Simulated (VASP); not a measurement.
# Ca2Si (Fm-3m) in VASP: single point with HSE06

Aim: the single point of Ca2Si with HSE06.

All numbers are computed with VASP 6.6.1; they aren't measurements. Logs are shortened: lines on timing, memory, paths and dates and some standing lists are left out, and cuts for length are marked.

## Step 1: The cell of the first run

It takes space group Fm-3m (No. 225, cubic). The conventional cell has a = 7.090 Å, b = 7.090 Å, c = 7.090 Å, α = 90.00°, β = 90.00°, γ = 90.00°. Within 4.0 Å of Ca (site symmetry -43m) lie 4 Si at 3.07 Å and 6 Ca at 3.54 Å. Si (site symmetry m-3m) has 8 Ca at 3.07 Å within 4.0 Å.

## Step 2: Single point, HSE06

File POSCAR:

```
Ca2Si
1.0
    0.0000000000      3.5448037153      3.5448037153
    3.5448037153      0.0000000000      3.5448037153
    3.5448037153      3.5448037153      0.0000000000
Ca Si
2 1
Direct
    0.7500000000      0.7500000000      0.7500000000
    0.2500000000      0.2500000000      0.2500000000
    0.0000000000      0.0000000000      0.0000000000
```

File INCAR.step1:

```
PREC = Accurate
ENCUT = 520
EDIFF = 1E-5
ISMEAR = -1
SIGMA = 0.01
LREAL = F
LASPH = T
NELM = 100
ALGO = Normal
ISIF = 2
LWAVE = T
NBANDS = 19
GGA = PE
LUSENCCL = F
```

File INCAR.step2:

```
PREC = Accurate
ENCUT = 520
EDIFF = 1E-6
ISMEAR = -1
SIGMA = 0.01
LREAL = F
LASPH = T
NELM = 100
ALGO = Normal
ISIF = 2
LWAVE = F
LCHARG = T
GGA = PE
LHFCALC = T
HFSCREEN = 0.2079
PRECFOCK = Normal
LELF = T
LVHAR = T
NBANDS = 19
ISTART = 1
LUSENCCL = F
```

File KPOINTS:

```
Automatic mesh
0
Gamma
  5 5 5
```

Potentials or basis: VASP PAW PBE potentials, release 64 (Ca_sv, Si).

On the command line:

```sh
cat potpaw_PBE.64/Ca_sv/POTCAR potpaw_PBE.64/Si/POTCAR > POTCAR
cp INCAR.step1 INCAR
mpirun -np 1 vasp_std > vasp.out
cp INCAR.step2 INCAR
mpirun -np 1 vasp_std > vasp.out
```

OUTCAR:

```text
PREC = Accurate
   ENCUT = 520
   EDIFF = 1E-6
   ISMEAR = -1
   LREAL = F
   LASPH = T
   NELM = 100
   ISIF = 2
   GGA = PE
   LHFCALC = T
   HFSCREEN = 0.2079
   PRECFOCK = Normal
   ISTART = 1

 ion  position               nearest neighbor table
   1  0.750  0.750  0.750-   3 3.07   3 3.07   3 3.07   3 3.07
   2  0.250  0.250  0.250-   3 3.07   3 3.07   3 3.07   3 3.07
   3  0.000  0.000  0.000-   1 3.07   1 3.07   1 3.07   2 3.07   2 3.07   2 3.07   2 3.07   1 3.07

  LATTYP: Found a face centered cubic cell.
 ALAT       =     7.0896074306

  Lattice vectors:

 A1 = (   0.0000000000,   3.5448037153,   3.5448037153)
 A2 = (   3.5448037153,   0.0000000000,   3.5448037153)
 A3 = (   3.5448037153,   3.5448037153,   0.0000000000)

Analysis of symmetry for initial positions (statically):
=====================================================================
 Subroutine PRICEL returns:
 Original cell was already a primitive cell.

 Routine SETGRP: Setting up the symmetry group for a
 face centered cubic supercell.

 Subroutine GETGRP returns: Found 48 space group operations
 (whereof 48 operations were pure point group operations)
 out of a pool of 48 trial point group operations.

The static configuration has the point symmetry O_h .

Analysis of symmetry for dynamics (positions and initial velocities):
=====================================================================
 Subroutine PRICEL returns:
 Original cell was already a primitive cell.

 Routine SETGRP: Setting up the symmetry group for a
 face centered cubic supercell.

 Subroutine GETGRP returns: Found 48 space group operations
 (whereof 48 operations were pure point group operations)
 out of a pool of 48 trial point group operations.

The dynamic configuration has the point symmetry O_h .

 Subroutine INISYM returns: Found 48 space group operations
 (whereof 48 operations are pure point group operations),
 and found     1 'primitive' translations

----------------------------------------------------------------------------------------

                                     Primitive cell

  volume of cell :      89.0854

  direct lattice vectors                    reciprocal lattice vectors
     0.000000000  3.544803715  3.544803715    -0.141051534  0.141051534  0.141051534
     3.544803715  0.000000000  3.544803715     0.141051534 -0.141051534  0.141051534
     3.544803715  3.544803715  0.000000000     0.141051534  0.141051534 -0.141051534

  length of vectors
     5.013109490  5.013109490  5.013109490     0.244308423  0.244308423  0.244308423

  position of ions in fractional coordinates (direct lattice)
     0.750000000  0.750000000  0.750000000
     0.250000000  0.250000000  0.250000000
     0.000000000  0.000000000  0.000000000

  ion indices of the primitive-cell ions
   primitive index   ion index
                 1           1
                 2           2
                 3           3

----------------------------------------------------------------------------------------

 KPOINTS: Automatic mesh

Automatic generation of k-mesh.
 Grid dimensions read from file:
 generate k-points for:    5    5    5

 Generating k-lattice:

  Cartesian coordinates                     Fractional coordinates (reciprocal lattice)
    -0.028210307  0.028210307  0.028210307     0.200000000  0.000000000  0.000000000
     0.028210307 -0.028210307  0.028210307     0.000000000  0.200000000  0.000000000
     0.028210307  0.028210307 -0.028210307     0.000000000  0.000000000  0.200000000

  Length of vectors
     0.048861685  0.048861685  0.048861685

  Shift w.r.t. Gamma in fractional coordinates (k-lattice)
     0.000000000  0.000000000  0.000000000

 Subroutine IBZKPT returns following result:
 ===========================================

 Found     10 irreducible k-points:

 Following reciprocal coordinates:
            Coordinates               Weight
  0.000000  0.000000  0.000000      1.000000
  0.200000  0.000000  0.000000      8.000000
  0.400000  0.000000  0.000000      8.000000
  0.200000  0.200000  0.000000      6.000000
  0.400000  0.200000  0.000000     24.000000
 -0.400000  0.200000  0.000000     24.000000
 -0.200000  0.200000  0.000000     12.000000
  0.400000  0.400000  0.000000      6.000000
 -0.400000  0.400000  0.000000     12.000000
 -0.400000  0.400000  0.200000     24.000000
   k-points           NKPTS =     10   k-points in BZ     NKDIM =    125   number of bands    NBANDS=     19
   number of dos      NEDOS =    301   number of ions     NIONS =      3
   total plane-waves  NPLWV =  64000
   dimension x,y,z NGX =    40 NGY =   40 NGZ =   40
   dimension x,y,z NGXF=    80 NGYF=   80 NGZF=   80
   ions per type =               2   1
   NGX,Y,Z   is equivalent  to a cutoff of  13.26, 13.26, 13.26 a.u.
   NGXF,Y,Z  is equivalent  to a cutoff of  26.53, 26.53, 26.53 a.u.
 SYSTEM =  unknown system
   PREC   = accura    normal or accurate (medium, high low for compatibility)
   ISTART =      1    job   : 0-new  1-cont  2-samecut
   ICHARG =      0    charge: 1-file 2-atom 10-const
   ISPIN  =      1    spin polarized calculation?
   LNONCOLLINEAR =      F non collinear calculations
   LSORBIT =      F    spin-orbit coupling
   LASPH  =      T    aspherical Exc in radial PAW
   ENCUT  =  520.0 eV  38.22 Ry    6.18 a.u.   9.32  9.32  9.32*2*pi/ulx,y,z
   NELM   =    100;   NELMIN=  2; NELMDL=  0     # of ELM steps
   EDIFF  = 0.1E-05   stopping-criterion for ELM
   LREAL  =      F    real-space projection
   EDIFFG = 0.1E-04   stopping-criterion for IOM
   NSW    =      0    number of steps for IOM
   IBRION =     -1    ionic relax: 0-MD 1-quasi-New 2-CG
   NFREE  =      0    steps in history (QN), initial steepest desc. (CG)
   ISIF   =      2    stress and relaxation
   ISYM   =      3    0-nonsym 1-usesym 2-fastsym
   POTIM  = 0.5000    time-step for ionic-motion
   TEBEG  =    0.0;   TEEND  =   0.0 temperature during run
   PSTRESS=    0.0 pullay stress
   NELECT =      24.0000    total number of electrons
   NUPDOWN=      -1.0000    fix difference up-down
   EMIN   =  10.00;   EMAX   =-10.00  energy-range for DOS
   EFERMI =   0.00;   METHOD = LEGACY
   ISMEAR =    -1;   SIGMA  =   0.01  broadening in eV -4-tet -1-fermi 0-gaus
   EFERMI_NEDOS =   21; number of points for ismear=-14 and -15
   IALGO  =     38    algorithm
   IMIX   =      1    mixing-type and parameters
     AMIX     =   0.40;   BMIX     =  1.00
     AMIX_MAG =   1.60;   BMIX_MAG =  1.00
  volume/ion in A,a.u.               =      29.70       200.39
  Fermi-wavevector in a.u.,A,eV,Ry     =   1.057328  1.998060 15.210530  1.117942
  Thomas-Fermi vector in A             =   2.192597
   LORBIT       =      0    0 simple, 1 ext, 2 COOP (PROOUT), +10 PAW based schemes
   GGA     = PE    functional components
   LHFCALC =     T    Hartree Fock is set to
   PRECFOCK=normal    Normal, Fast or Accurate (Low or Medium for compatibility)
   ENCUT4O =  -1.0   cutoff for four orbital integrals eV
   NKREDX  =     1    reduce k-point grid by
   NKREDY  =     1    reduce k-point grid by
   NKREDZ  =     1    reduce k-point grid by
   AEXX    =    0.2500 exact exchange contribution
   HFSCREEN=    0.2079 screening length (either q_TF or 0.3 A-1)
   HFSCREENC=   0.2079 screening length for correlation (either q_TF or 0.3 A-1)
   ENCUTFOCK=  -1.0 apply spherical cutoff to Coloumb kernel
   IVDW    =     0    specifies the selected vdW correction
   LEPSILON=     F    determine dielectric tensor
   LRPA    =     F    only Hartree local field effects (RPA)
 non-spin polarized calculation
  energy-cutoff  :      520.00
  volume of cell :       89.09
 maximum number of plane-waves:      2421
 NGX is ok and might be reduce to    40
  NGX = 28; NGY = 28; NGZ = 28

 number of electron      23.9999997 magnetization

 Free energy of the ion-electron system (eV)
  ---------------------------------------------------
  ext. energy  EPLUGINS =         0.00000000
  ---------------------------------------------------
  free energy    TOTEN  =       -11.34868106 eV

  energy without entropy =      -11.34868106  energy(sigma->0) =      -11.34868106

 E-fermi :   2.5014     XC(G=0):  -7.1172

 val. band max:        2.1176829127   @ k =  -0.4000   0.2000   0.0000
 cond. band min:       3.3701294871   @ k =   0.4000   0.4000   0.0000
 fundamental gap:      1.2524465744
 Fermi energy:         2.5014332678

 k-point     1 :       0.0000    0.0000    0.0000
  band No.  band energies     occupation
      1     -41.6672      2.00000
      2     -41.6158      2.00000
      3     -21.2653      2.00000
      4     -21.2653      2.00000
      5     -21.2653      2.00000
      6     -21.1108      2.00000
[... 11 lines left out ...]
     18       7.9994      0.00000
     19       9.2697      0.00000

 k-point     2 :       0.2000    0.0000    0.0000
  band No.  band energies     occupation
      1     -41.6621      2.00000
      2     -41.6205      2.00000
      3     -21.2572      2.00000
      4     -21.2520      2.00000
      5     -21.2520      2.00000
      6     -21.1327      2.00000
[... 11 lines left out ...]
     18       7.5169      0.00000
     19       7.7859      0.00000

 k-point     3 :       0.4000    0.0000    0.0000
  band No.  band energies     occupation
      1     -41.6489      2.00000
      2     -41.6330      2.00000
      3     -21.2301      2.00000
      4     -21.2158      2.00000
      5     -21.2158      2.00000
      6     -21.1820      2.00000
[... 11 lines left out ...]
     18       7.0669      0.00000
     19       7.5255      0.00000

 k-point     4 :       0.2000    0.2000    0.0000
  band No.  band energies     occupation
      1     -41.6610      2.00000
      2     -41.6215      2.00000
      3     -21.2776      2.00000
      4     -21.2776      2.00000
      5     -21.1995      2.00000
      6     -21.1907      2.00000
[... 99 lines left out ...]
     18       7.7063      0.00000
     19       7.7063      0.00000

 k-point     9 :      -0.4000    0.4000    0.0000
  band No.  band energies     occupation
      1     -41.6460      2.00000
      2     -41.6354      2.00000
      3     -21.3316      2.00000
      4     -21.2860      2.00000
      5     -21.2825      2.00000
      6     -21.1110      2.00000
[... 11 lines left out ...]
     18       7.4110      0.00000
     19       7.6584      0.00000

 k-point    10 :      -0.4000    0.4000    0.2000
  band No.  band energies     occupation
      1     -41.6450      2.00000
      2     -41.6364      2.00000
      3     -21.3127      2.00000
      4     -21.3025      2.00000
      5     -21.2263      2.00000
      6     -21.1667      2.00000
[... 11 lines left out ...]
     18       7.3627      0.00000
     19       7.7046      0.00000

------------------------ aborting loop because EDIFF is reached ----------------------------------------

  FORCE on cell =-STRESS in cart. coord.  units (eV):
  Direction    XX          YY          ZZ          XY          YZ          ZX
  --------------------------------------------------------------------------------------
  -------------------------------------------------------------------------------------
  Total        0.8285349      0.8285349      0.8285349     -0.0000000     -0.0000000     -0.0000000
  in kB       14.9009793     14.9009793     14.9009793     -0.0000000     -0.0000000     -0.0000000
  external PRESSURE =      14.9009793 kB  Pullay stress =       0.0000000 kB

 VOLUME and BASIS-vectors are now :
 -----------------------------------------------------------------------------
  energy-cutoff  :      520.00
  volume of cell :       89.09
      direct lattice vectors                 reciprocal lattice vectors
     0.000000000  3.544803715  3.544803715    -0.141051534  0.141051534  0.141051534
     3.544803715  0.000000000  3.544803715     0.141051534 -0.141051534  0.141051534
     3.544803715  3.544803715  0.000000000     0.141051534  0.141051534 -0.141051534

 POSITION                                       TOTAL-FORCE (eV/Angst)
 -----------------------------------------------------------------------------------
      5.31721      5.31721      5.31721        -0.000000      0.000000     -0.000000
      1.77240      1.77240      1.77240         0.000000     -0.000000      0.000000
      0.00000      0.00000      0.00000        -0.000000      0.000000      0.000000
 -----------------------------------------------------------------------------------
    total drift:                                0.000103      0.000072     -0.000015

  FREE ENERGIE OF THE ION-ELECTRON SYSTEM (eV)
  ---------------------------------------------------
  free  energy   TOTEN  =       -11.3486810646 eV

  energy  without entropy=      -11.3486810646  energy(sigma->0) =      -11.34868106
```

It took 25 min on 1 × NVIDIA H100 80GB with 1 thread of AMD EPYC 7R13 (Zen 3), shared host; peak memory 1.2 GiB.

Results:

* Free energy: -11.3487 eV
* Pressure: 1.5 GPa
* Band gap on the k mesh: 1.25 eV (least direct gap 1.30 eV)

Levels at points of the mesh, in eV from the valence-band top:
```csv
k point,band 8,band 9,band 10,band 11,band 12,band 13,band 14,band 15,band 16,band 17
"(0.00, 0.00, 0.00)",-23.23,-7.45,-0.34,-0.34,-0.34,2.45,2.85,2.85,5.88,5.88
```

Caveat: the PAW data sets were made with another functional, which shifts forces and pressure a little; an odd mesh through Γ misses points on the zone boundary, where band edges can lie.
